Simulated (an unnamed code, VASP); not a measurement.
# CsPbI2Br in two plane-wave programs, part 2 of 2

Aim: how closely do two programs agree when they are given the same cell, functional and k mesh? The cell is taken from a series of runs on this material, whose earlier steps may have relaxed, scaled, displaced or heated it; both programs get it as it stands.

VASP 6.6.1 and the unnamed code.

So far: The starting structure; the unnamed code: single point, HSE06.

## (3) VASP: single point, HSE06

Level of this step: HSE06; plane waves and PAW (Cs_sv, Pb_d, I, Br) (VASP).

The same cell, functional and mesh now go to VASP, with its own data sets.

Lines of VASP's logs that name or quote its potential files are left out.

The run reads the wave functions of an earlier VASP run, which isn't shown here.

INCAR reads:

```
SYSTEM = CsPbI2Br
PREC = Accurate
ENCUT = 400
EDIFF = 1E-06
NELM = 100
ISMEAR = 0
SIGMA = 0.01
LREAL = .FALSE.
ALGO = Normal
LHFCALC = .TRUE.
AEXX = 0.25
GGA = PE
HFSCREEN = 0.208
LASPH = .TRUE.
NBANDS = 28
PRECFOCK = Fast
LORBIT = 11
LWAVE = .FALSE.
LCHARG = .FALSE.
NCORE = 8
ISIF = 2
```

POSCAR reads:

```
CsPbI2Br
1.0
    6.4071724800      0.0000000000      0.0000000000
    0.0000000000      6.3752960000      0.0000000000
    0.0000000000      0.0000000000      5.9622200000
Cs Pb I Br
1 1 2 1
Direct
    0.5000000000      0.5000000000      0.5000000000
    0.0000000000      0.0000000000      0.0000000000
    0.0000000000      0.5000000000      0.0000000000
    0.5000000000      0.0000000000      0.0000000000
    0.0000000000      0.0000000000      0.5000000000
```

KPOINTS reads:

```
Automatic mesh
0
Gamma
2 2 2
0 0 0
```

PAW data sets: Cs_sv, Pb_d, I and Br (PBE family, release 64).

Launch:

```console
mpirun -np 8 vasp_std
```

Numbers of over 12 decimals in the logs are rounded to 6 here.

Log:

```text
[banner, memory and clock lines left out]
running    8 mpi-ranks, on    1 nodes
 distrk:  each k-point on    8 cores,    1 groups
 distr:  one band on    8 cores,    1 groups

 POSCAR found type information on POSCAR CsPbI Br
 POSCAR found :  4 types and       5 ions
|                                                                             |
|           W    W    AA    RRRRR   N    N  II  N    N   GGGG   !!!           |
|           W    W   A  A   R    R  NN   N  II  NN   N  G    G  !!!           |
|           W    W  A    A  R    R  N N  N  II  N N  N  G       !!!           |
|           W WW W  AAAAAA  RRRRR   N  N N  II  N  N N  G  GGG   !            |
|           WW  WW  A    A  R   R   N   NN  II  N   NN  G    G                |
|           W    W  A    A  R    R  N    N  II  N    N   GGGG   !!!           |
|                                                                             |
|     For optimal performance we recommend to set                             |
|       NCORE = 2 up to number-of-cores-per-socket                            |
|     NCORE specifies how many cores store one orbital (NPAR=cpu/NCORE).      |
|     This setting can greatly improve the performance of VASP for DFT.       |
|     The default, NCORE=1 might be grossly inefficient on modern             |
|     multi-core architectures or massively parallel machines. Do your        |
|     Unfortunately you need to use the default for GW and RPA                |
|     calculations (for HF NCORE is supported but not extensively tested      |
|     yet).                                                                   |
|                                                                             |

 LDA part: xc-table for (Slater+PW92), standard interpolation
 found WAVECAR, reading the header
 POSCAR, INCAR and KPOINTS ok, starting setup
 FFT: planning ... GRIDC
 FFT: planning ... GRID_SOFT
 FFT: planning ... GRID
 reading WAVECAR
 the WAVECAR file was read successfully
 initial charge from wavefunction
 entering main loop
       N       E                     dE             d eps       ncg     rms          rms(c)
DAV:   1    -0.167993778113E+02   -0.16799E+02   -0.12232E+00   448   0.831E+00    0.493E+00
DAV:   2    -0.168087842891E+02   -0.94065E-02   -0.57590E-02   512   0.120E+00    0.319E+00
DAV:   3    -0.168056977399E+02    0.30865E-02   -0.50948E-03   636   0.476E-01    0.191E+00
DAV:   4    -0.168046925116E+02    0.10052E-02   -0.11540E-03   524   0.217E-01    0.112E+00
DAV:   5    -0.168044178364E+02    0.27468E-03   -0.31777E-04   624   0.115E-01    0.650E-01
DAV:   6    -0.168043292782E+02    0.88558E-04   -0.62550E-05   556   0.556E-02    0.377E-01
DAV:   7    -0.168043028279E+02    0.26450E-04   -0.21655E-05   576   0.312E-02    0.218E-01
DAV:   8    -0.168042963044E+02    0.65236E-05   -0.72203E-06   584   0.180E-02    0.125E-01
DAV:   9    -0.168042953539E+02    0.95042E-06   -0.24556E-06   492   0.105E-02
   1 F= -.16804295E+02 E0= -.16804295E+02  d E =-.221200E-13
```

Parts of OUTCAR (step 3):

```text
ion  position               nearest neighbor table
   1  0.500  0.500  0.500-
   2  0.000  0.000  0.000-   5 2.98   5 2.98   3 3.19   3 3.19   4 3.20   4 3.20
   3  0.000  0.500  0.000-   2 3.19   2 3.19
   4  0.500  0.000  0.000-   2 3.20   2 3.20
   5  0.000  0.000  0.500-   2 2.98   2 2.98

  LATTYP: Found a simple orthorhombic cell.
 ALAT       =     5.9622200000
 B/A-ratio  =     1.0692822472
 C/A-ratio  =     1.0746286585

 Subroutine GETGRP returns: Found  8 space group operations
 (whereof  8 operations were pure point group operations)

The static configuration has the point symmetry D_2h.

 Found      8 irreducible k-points:

   k-points           NKPTS =      8   k-points in BZ     NKDIM =      8   number of bands    NBANDS=     28

   dimension x,y,z NGX =    42 NGY =   42 NGZ =   40
   dimension x,y,z NGXF=    84 NGYF=   84 NGZF=   80

   ENCUT  =  400.0 eV  29.40 Ry    5.42 a.u.  10.45 10.40  9.72*2*pi/ulx,y,z

   NELECT =      44.0000    total number of electrons

 k-points in reciprocal lattice and weights: Automatic mesh
   0.00000000  0.00000000  0.00000000       0.125
   0.50000000  0.00000000  0.00000000       0.125
   0.00000000  0.50000000  0.00000000       0.125
   0.50000000  0.50000000  0.00000000       0.125
   0.00000000  0.00000000  0.50000000       0.125
   0.50000000  0.00000000  0.50000000       0.125
   0.00000000  0.50000000  0.50000000       0.125
   0.50000000  0.50000000  0.50000000       0.125

  exchange ACFDT corr.  =         0.00000000  see jH, gK, PRB 81, 115126

 average (electrostatic) potential at core
       1 -45.0518       2 -90.5682       3 -90.1230       4 -90.1167       5 -59.8348

 E-fermi :   0.7525

 k-point     1 :       0.0000    0.0000    0.0000
  band No.  band energies     occupation
    ...
     18      -1.1496      2.00000
     19      -0.7923      2.00000
     20      -0.7741      2.00000
     21      -0.7371      2.00000
     22      -0.7328      2.00000
     23       4.6294      0.00000
     24       5.5316      0.00000
     25       5.9636      0.00000
     26       6.1083      0.00000
     27       6.3382      0.00000
    ...

 k-point     2 :       0.5000    0.0000    0.0000
  band No.  band energies     occupation
    ...
     18      -1.1148      2.00000
     19      -1.0352      2.00000
     20      -0.9499      2.00000
     21      -0.8388      2.00000
     22      -0.3531      2.00000
     23       3.5901      0.00000
     24       5.9385      0.00000
     25       6.4676      0.00000
     26       6.5256      0.00000
     27       6.6960      0.00000
    ...

 k-point     3 :       0.0000    0.5000    0.0000
  band No.  band energies     occupation
    ...
     18      -1.1117      2.00000
     19      -1.0469      2.00000
     20      -0.9580      2.00000
     21      -0.8406      2.00000
     22      -0.3235      2.00000
     23       3.6000      0.00000
     24       5.9556      0.00000
     25       6.4700      0.00000
     26       6.5537      0.00000
     27       6.6062      0.00000
    ...

  Total        1.1692455      1.4762339      1.0511941      0.0000000      0.0000000      0.0000000
  in kB        7.6920398      9.7116049      6.9154226      0.0000000      0.0000000      0.0000000
  external PRESSURE =       8.1063558 kB  Pullay stress =       0.0000000 kB

  energy-cutoff  :      400.00
  volume of cell :      243.54
      direct lattice vectors                 reciprocal lattice vectors
     6.407172480  0.000000000  0.000000000     0.156075087  0.000000000  0.000000000
     0.000000000  6.375296000  0.000000000     0.000000000  0.156855462  0.000000000
     0.000000000  0.000000000  5.962220000     0.000000000  0.000000000  0.167722761

 POSITION                                       TOTAL-FORCE (eV/Angst)
 -----------------------------------------------------------------------------------
      3.20359      3.18765      2.98111         0.000000      0.000000      0.000000
      0.00000      0.00000      0.00000         0.000000      0.000000      0.000000
      0.00000      3.18765      0.00000         0.000000      0.000000      0.000000
      3.20359      0.00000      0.00000         0.000000      0.000000      0.000000
      0.00000      0.00000      2.98111         0.000000      0.000000      0.000000
 -----------------------------------------------------------------------------------
    total drift:                                0.000001     -0.000001      0.000001

  FREE ENERGIE OF THE ION-ELECTRON SYSTEM (eV)
  ---------------------------------------------------
  free  energy   TOTEN  =       -16.8042953539 eV

  energy  without entropy=      -16.8042953539  energy(sigma->0) =      -16.80429535

 total charge
# of ion       s       p       d       tot
------------------------------------------
    1        2.142   4.742   0.008   6.893
    2        1.566   0.360   9.858  11.783
    3        1.496   2.917   0.004   4.417
    4        1.496   2.915   0.004   4.415
    5        1.599   3.310   0.005   4.914
--------------------------------------------------
tot          8.300  14.243   9.879  32.422

[... 3 further parts left out ...]
```

The run ends at a pressure of 0.81 GPa.

## (4) Comparison

Known differences besides the potentials themselves: exact exchange at q = 0 is treated differently, which shows on coarse meshes; VASP keeps PBE cores, the unnamed code makes them for the functional; fixed occupations in the unnamed code, narrow Gaussian smearing in VASP; the data sets hold 64 valence electrons in the unnamed code (on its PAW soft_1 files) and 44 in VASP; the cutoff is 420 eV in the unnamed code and 400 eV in VASP; VASP takes a coarser grid for exact exchange (PRECFOCK = Fast). Total energies have different zeros and are not compared.

The two programs side by side:

```csv
quantity,unnamed code,VASP,difference
gap on the k mesh (eV),2.060,2.058,+0.002
```

A gap on the mesh is an upper bound, since the band edges may lie between its points; neither run holds spin-orbit coupling, which can move the band edges of a compound of Pb.

## (5) What came out

* difference in gap on the k mesh (single point, HSE06): 0.0018 eV

The difference in gap on the k mesh is 0.0018 eV (single point, HSE06), within the 0.08 eV picked in this series as the mark of a large difference. The data sets hold unlike numbers of valence electrons (64 in the unnamed code and 44 in VASP), so part of the differences may come from the potentials. How closely two codes agree says nothing of how well the functional describes the real material.

[Lines on the potential files, build, host, timing and source positions are cut from VASP's logs without a mark.]

[Logs are printed without paths, hosts, clocks, repeated set-up lines and the standing remarks that a program may print on its own settings, such as how far it seeks lower states.]

[Hosts, paths, dates, database ids (printed as entryN), source tags and the programs' standing remarks are cut or masked in the printed files.]

[VASP runs that did not converge can be left out without a line of their own.]
